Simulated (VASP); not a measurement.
# CsCaBr3 (Pm-3m) in VASP: single point with r2SCAN

Aim: the single point of CsCaBr3 with r2SCAN.

Program: VASP 6.6.1. These are calculated values, not measurements. Logs are shortened: lines on timing, memory, paths and dates and some standing lists are left out, and cuts for length are marked.

## (1) Starting point

The structure is cubic, space group Pm-3m (No. 221). The conventional cell has a = 5.707 Å, b = 5.707 Å, c = 5.707 Å, α = 90.00°, β = 90.00°, γ = 90.00°. Around Cs (site symmetry m-3m) lie 12 Br at 4.04 Å. Ca (site symmetry m-3m) is surrounded by 6 Br at 2.85 Å. Br (site symmetry 4/mmm) is surrounded by 2 Ca at 2.85 Å.

The cell comes from a database or a generator and needn't be the stable form of this composition.

## (2) Single point, r2SCAN

The input, POSCAR:

```
CsCaBr3
1.0
    5.7066290763      0.0000000000      0.0000000000
    0.0000000000      5.7066290763      0.0000000000
    0.0000000000      0.0000000000      5.7066290763
Cs Ca Br
1 1 3
Direct
    0.0000000000      0.0000000000      0.0000000000
    0.5000000000      0.5000000000      0.5000000000
    0.5000000000      0.0000000000      0.5000000000
    0.0000000000      0.5000000000      0.5000000000
    0.5000000000      0.5000000000      0.0000000000
```

The input, INCAR.step1:

```
PREC = Accurate ; ENCUT = 520
ISMEAR = 0 ; SIGMA = 0.01
LREAL = False ; LASPH = True
NELM = 60 ; NBANDS = 28
GGA = PE ; ALGO = Normal
EDIFF = 1E-4 ; LWAVE = True
LCHARG = False
```

The input, INCAR.step2:

```
PREC = Accurate ; ENCUT = 520
EDIFF = 1E-6 ; ISMEAR = 0
SIGMA = 0.01 ; LREAL = False
LASPH = True ; NELM = 60
ALGO = Normal ; ISIF = 2
LWAVE = False ; LCHARG = False
METAGGA = R2SCAN ; LMIXTAU = True
NBANDS = 28 ; ISTART = 1
```

The input, KPOINTS:

```
Automatic mesh
0
Gamma
  4 4 4
```

Potentials or basis: VASP PAW PBE potentials, release 64 (Cs_sv, Ca_sv, Br).

Command:

```
$ cat potpaw_PBE.64/Cs_sv/POTCAR potpaw_PBE.64/Ca_sv/POTCAR potpaw_PBE.64/Br/POTCAR > POTCAR
$ cp INCAR.step1 INCAR
$ mpirun -np 1 vasp_std > vasp.out
$ cp INCAR.step2 INCAR
$ mpirun -np 1 vasp_std > vasp.out
```

OUTCAR:

```text
PREC = Accurate
   ENCUT = 520
   EDIFF = 1E-6
   ISMEAR = 0
   LREAL = False
   LASPH = True
   NELM = 60
   ISIF = 2
   METAGGA = R2SCAN
   ISTART = 1

 ion  position               nearest neighbor table
   1  0.000  0.000  0.000-
   2  0.500  0.500  0.500-   3 2.85   4 2.85   5 2.85   5 2.85   3 2.85   4 2.85
   3  0.500  0.000  0.500-   2 2.85   2 2.85
   4  0.000  0.500  0.500-   2 2.85   2 2.85
   5  0.500  0.500  0.000-   2 2.85   2 2.85

  LATTYP: Found a simple cubic cell.
 ALAT       =     5.7066290763

  Lattice vectors:

 A1 = (   5.7066290763,   0.0000000000,   0.0000000000)
 A2 = (   0.0000000000,   5.7066290763,   0.0000000000)
 A3 = (   0.0000000000,   0.0000000000,   5.7066290763)

Analysis of symmetry for initial positions (statically):
=====================================================================
 Subroutine PRICEL returns:
 Original cell was already a primitive cell.

 Routine SETGRP: Setting up the symmetry group for a
 simple cubic supercell.

 Subroutine GETGRP returns: Found 48 space group operations
 (whereof 48 operations were pure point group operations)
 out of a pool of 48 trial point group operations.

The static configuration has the point symmetry O_h .

Analysis of symmetry for dynamics (positions and initial velocities):
=====================================================================
 Subroutine PRICEL returns:
 Original cell was already a primitive cell.

 Routine SETGRP: Setting up the symmetry group for a
 simple cubic supercell.

 Subroutine GETGRP returns: Found 48 space group operations
 (whereof 48 operations were pure point group operations)
 out of a pool of 48 trial point group operations.

The dynamic configuration has the point symmetry O_h .

 Subroutine INISYM returns: Found 48 space group operations
 (whereof 48 operations are pure point group operations),
 and found     1 'primitive' translations

----------------------------------------------------------------------------------------

                                     Primitive cell

  volume of cell :     185.8399

  direct lattice vectors                    reciprocal lattice vectors
     5.706629076  0.000000000  0.000000000     0.175234799  0.000000000  0.000000000
     0.000000000  5.706629076  0.000000000     0.000000000  0.175234799  0.000000000
     0.000000000  0.000000000  5.706629076     0.000000000  0.000000000  0.175234799

  length of vectors
     5.706629076  5.706629076  5.706629076     0.175234799  0.175234799  0.175234799

  position of ions in fractional coordinates (direct lattice)
     0.000000000  0.000000000  0.000000000
     0.500000000  0.500000000  0.500000000
     0.500000000  0.000000000  0.500000000
     0.000000000  0.500000000  0.500000000
     0.500000000  0.500000000  0.000000000

  ion indices of the primitive-cell ions
   primitive index   ion index
                 1           1
                 2           2
                 3           3
                 4           4
                 5           5

----------------------------------------------------------------------------------------

 KPOINTS: Automatic mesh

Automatic generation of k-mesh.
 Grid dimensions read from file:
 generate k-points for:    4    4    4

 Generating k-lattice:

  Cartesian coordinates                     Fractional coordinates (reciprocal lattice)
     0.043808700  0.000000000  0.000000000     0.250000000  0.000000000  0.000000000
     0.000000000  0.043808700  0.000000000     0.000000000  0.250000000  0.000000000
     0.000000000  0.000000000  0.043808700     0.000000000  0.000000000  0.250000000

  Length of vectors
     0.043808700  0.043808700  0.043808700

  Shift w.r.t. Gamma in fractional coordinates (k-lattice)
     0.000000000  0.000000000  0.000000000

 Subroutine IBZKPT returns following result:
 ===========================================

 Found     10 irreducible k-points:

 Following reciprocal coordinates:
            Coordinates               Weight
  0.000000  0.000000  0.000000      1.000000
  0.250000  0.000000  0.000000      6.000000
  0.500000  0.000000  0.000000      3.000000
  0.250000  0.250000  0.000000     12.000000
  0.500000  0.250000  0.000000     12.000000
  0.500000  0.500000  0.000000      3.000000
  0.250000  0.250000  0.250000      8.000000
  0.500000  0.250000  0.250000     12.000000
  0.500000  0.500000  0.250000      6.000000
  0.500000  0.500000  0.500000      1.000000
   k-points           NKPTS =     10   k-points in BZ     NKDIM =     10   number of bands    NBANDS=     28
   number of dos      NEDOS =    301   number of ions     NIONS =      5
   total plane-waves  NPLWV =  74088
   dimension x,y,z NGX =    42 NGY =   42 NGZ =   42
   dimension x,y,z NGXF=    84 NGYF=   84 NGZF=   84
   ions per type =               1   1   3
   NGX,Y,Z   is equivalent  to a cutoff of  12.24, 12.24, 12.24 a.u.
   NGXF,Y,Z  is equivalent  to a cutoff of  24.47, 24.47, 24.47 a.u.
 SYSTEM =  unknown system
   PREC   = accura    normal or accurate (medium, high low for compatibility)
   ISTART =      1    job   : 0-new  1-cont  2-samecut
   ICHARG =      0    charge: 1-file 2-atom 10-const
   ISPIN  =      1    spin polarized calculation?
   LNONCOLLINEAR =      F non collinear calculations
   LSORBIT =      F    spin-orbit coupling
   LASPH  =      T    aspherical Exc in radial PAW
   ENCUT  =  520.0 eV  38.22 Ry    6.18 a.u.  10.61 10.61 10.61*2*pi/ulx,y,z
   NELM   =     60;   NELMIN=  2; NELMDL=  0     # of ELM steps
   EDIFF  = 0.1E-05   stopping-criterion for ELM
   LREAL  =      F    real-space projection
   EDIFFG = 0.1E-04   stopping-criterion for IOM
   NSW    =      0    number of steps for IOM
   IBRION =     -1    ionic relax: 0-MD 1-quasi-New 2-CG
   NFREE  =      0    steps in history (QN), initial steepest desc. (CG)
   ISIF   =      2    stress and relaxation
   ISYM   =      2    0-nonsym 1-usesym 2-fastsym
   POTIM  = 0.5000    time-step for ionic-motion
   TEBEG  =    0.0;   TEEND  =   0.0 temperature during run
   PSTRESS=    0.0 pullay stress
   NELECT =      40.0000    total number of electrons
   NUPDOWN=      -1.0000    fix difference up-down
   EMIN   =  10.00;   EMAX   =-10.00  energy-range for DOS
   EFERMI =   0.00;   METHOD = LEGACY
   ISMEAR =     0;   SIGMA  =   0.01  broadening in eV -4-tet -1-fermi 0-gaus
   EFERMI_NEDOS =   21; number of points for ismear=-14 and -15
   IALGO  =     38    algorithm
   IMIX   =      4    mixing-type and parameters
     AMIX     =   0.40;   BMIX     =  1.00
     AMIX_MAG =   1.60;   BMIX_MAG =  1.00
  volume/ion in A,a.u.               =      37.17       250.82
  Fermi-wavevector in a.u.,A,eV,Ry     =   0.981104  1.854018 13.096501  0.962566
  Thomas-Fermi vector in A             =   2.112085
   LORBIT       =      0    0 simple, 1 ext, 2 COOP (PROOUT), +10 PAW based schemes
   METAGGA = R2SCAN    functional components
   LHFCALC =     F    Hartree Fock is set to
   AEXX    =    0.0000 exact exchange contribution
   IVDW    =     0    specifies the selected vdW correction
   LEPSILON=     F    determine dielectric tensor
   LRPA    =     F    only Hartree local field effects (RPA)
 non-spin polarized calculation
 Gauss-broadening in eV      SIGMA  =   0.01
  energy-cutoff  :      520.00
  volume of cell :      185.84
 maximum number of plane-waves:      5056
   NGX = 21   NGY = 21   NGZ = 21

 number of electron      40.0000007 magnetization

 Free energy of the ion-electron system (eV)
  ---------------------------------------------------
  ext. energy  EPLUGINS =         0.00000000
  ---------------------------------------------------
  free energy    TOTEN  =       -83.09332109 eV

  energy without entropy =      -83.09332109  energy(sigma->0) =      -83.09332109

 E-fermi :  -0.7874     XC(G=0):  -8.1538

 val. band max:       -0.9358723127   @ k =   0.5000   0.5000   0.5000
 cond. band min:       4.2614916230   @ k =   0.0000   0.0000   0.0000
 fundamental gap:      5.1973639357
 Fermi energy:        -0.7874014129

 k-point     1 :       0.0000    0.0000    0.0000
  band No.  band energies     occupation
      1     -41.4132      2.00000
      2     -21.5683      2.00000
      3     -21.5683      2.00000
      4     -21.5683      2.00000
      5     -21.1278      2.00000
      6     -14.4140      2.00000
[... 20 lines left out ...]
     27       5.7453      0.00000
     28       5.7453      0.00000

 k-point     2 :       0.2500    0.0000    0.0000
  band No.  band energies     occupation
      1     -41.4132      2.00000
      2     -21.5782      2.00000
      3     -21.5683      2.00000
      4     -21.5683      2.00000
      5     -21.1267      2.00000
      6     -14.3647      2.00000
[... 20 lines left out ...]
     27       5.7912      0.00000
     28       6.0544      0.00000

 k-point     3 :       0.5000    0.0000    0.0000
  band No.  band energies     occupation
      1     -41.4132      2.00000
      2     -21.5879      2.00000
      3     -21.5681      2.00000
      4     -21.5681      2.00000
      5     -21.1255      2.00000
      6     -14.3157      2.00000
[... 20 lines left out ...]
     27       6.4598      0.00000
     28       6.8061      0.00000

 k-point     4 :       0.2500    0.2500    0.0000
  band No.  band energies     occupation
      1     -41.4132      2.00000
      2     -21.5781      2.00000
      3     -21.5779      2.00000
      4     -21.5681      2.00000
      5     -21.1258      2.00000
      6     -14.3114      2.00000
[... 20 lines left out ...]
     27       6.2450      0.00000
     28       6.5922      0.00000

 k-point     5 :       0.5000    0.2500    0.0000
  band No.  band energies     occupation
      1     -41.4131      2.00000
      2     -21.5877      2.00000
      3     -21.5778      2.00000
      4     -21.5680      2.00000
      5     -21.1248      2.00000
      6     -14.2570      2.00000
[... 20 lines left out ...]
     27       6.8438      0.00000
     28       6.9349      0.00000

 k-point     6 :       0.5000    0.5000    0.0000
  band No.  band energies     occupation
      1     -41.4131      2.00000
      2     -21.5874      2.00000
      3     -21.5874      2.00000
      4     -21.5679      2.00000
      5     -21.1242      2.00000
      6     -14.1920      2.00000
[... 20 lines left out ...]
     27       7.5391      0.00000
     28       7.5397      0.00000

 k-point     7 :       0.2500    0.2500    0.2500
  band No.  band energies     occupation
      1     -41.4131      2.00000
      2     -21.5779      2.00000
      3     -21.5778      2.00000
      4     -21.5778      2.00000
      5     -21.1250      2.00000
      6     -14.2563      2.00000
[... 20 lines left out ...]
     27       6.6063      0.00000
     28       6.6063      0.00000

 k-point     8 :       0.5000    0.2500    0.2500
  band No.  band energies     occupation
      1     -41.4131      2.00000
      2     -21.5875      2.00000
      3     -21.5777      2.00000
      4     -21.5776      2.00000
      5     -21.1242      2.00000
      6     -14.1992      2.00000
[... 20 lines left out ...]
     27       7.0051      0.00000
     28       7.1696      0.00000

 k-point     9 :       0.5000    0.5000    0.2500
  band No.  band energies     occupation
      1     -41.4131      2.00000
      2     -21.5873      2.00000
      3     -21.5873      2.00000
      4     -21.5775      2.00000
      5     -21.1235      2.00000
      6     -14.1352      2.00000
[... 20 lines left out ...]
     27       6.6011      0.00000
     28       6.9439      0.00000

 k-point    10 :       0.5000    0.5000    0.5000
  band No.  band energies     occupation
      1     -41.4130      2.00000
      2     -21.5871      2.00000
      3     -21.5871      2.00000
      4     -21.5871      2.00000
      5     -21.1228      2.00000
      6     -14.0774      2.00000
[... 20 lines left out ...]
     27       6.2515      0.00000
     28       7.9149      0.00000

------------------------ aborting loop because EDIFF is reached ----------------------------------------

  FORCE on cell =-STRESS in cart. coord.  units (eV):
  Direction    XX          YY          ZZ          XY          YZ          ZX
  --------------------------------------------------------------------------------------
  -------------------------------------------------------------------------------------
  Total        0.1077803      0.1077803      0.1077803     -0.0000000      0.0000000      0.0000000
  in kB        0.9292040      0.9292040      0.9292040     -0.0000000      0.0000000      0.0000000
  external PRESSURE =       0.9292040 kB  Pullay stress =       0.0000000 kB

 VOLUME and BASIS-vectors are now :
 -----------------------------------------------------------------------------
  energy-cutoff  :      520.00
  volume of cell :      185.84
      direct lattice vectors                 reciprocal lattice vectors
     5.706629076  0.000000000  0.000000000     0.175234799  0.000000000  0.000000000
     0.000000000  5.706629076  0.000000000     0.000000000  0.175234799  0.000000000
     0.000000000  0.000000000  5.706629076     0.000000000  0.000000000  0.175234799

 POSITION                                       TOTAL-FORCE (eV/Angst)
 -----------------------------------------------------------------------------------
      0.00000      0.00000      0.00000         0.000000      0.000000      0.000000
      2.85331      2.85331      2.85331         0.000000      0.000000      0.000000
      2.85331      0.00000      2.85331         0.000000      0.000000      0.000000
      0.00000      2.85331      2.85331         0.000000      0.000000      0.000000
      2.85331      2.85331      0.00000         0.000000      0.000000      0.000000
 -----------------------------------------------------------------------------------
    total drift:                                0.000000     -0.000000     -0.000000

  FREE ENERGIE OF THE ION-ELECTRON SYSTEM (eV)
  ---------------------------------------------------
  free  energy   TOTEN  =       -83.0933210945 eV

  energy  without entropy=      -83.0933210945  energy(sigma->0) =      -83.09332109
```

Run time: 2.6 min. Hardware: 1 thread of Intel Xeon 6975P-C, shared host; peak memory 0.31 GiB.

Results:

```
Free energy            : -83.0933 eV
Pressure               : 0.1 GPa
Band gap on the k mesh : 5.20 eV, indirect (least direct gap 5.45 eV)
```

Caveat: the PAW data sets were made with another functional, which shifts forces and pressure a little; spin-orbit coupling is left out, which moves the levels of the heavy elements. A k mesh can miss the band edges.
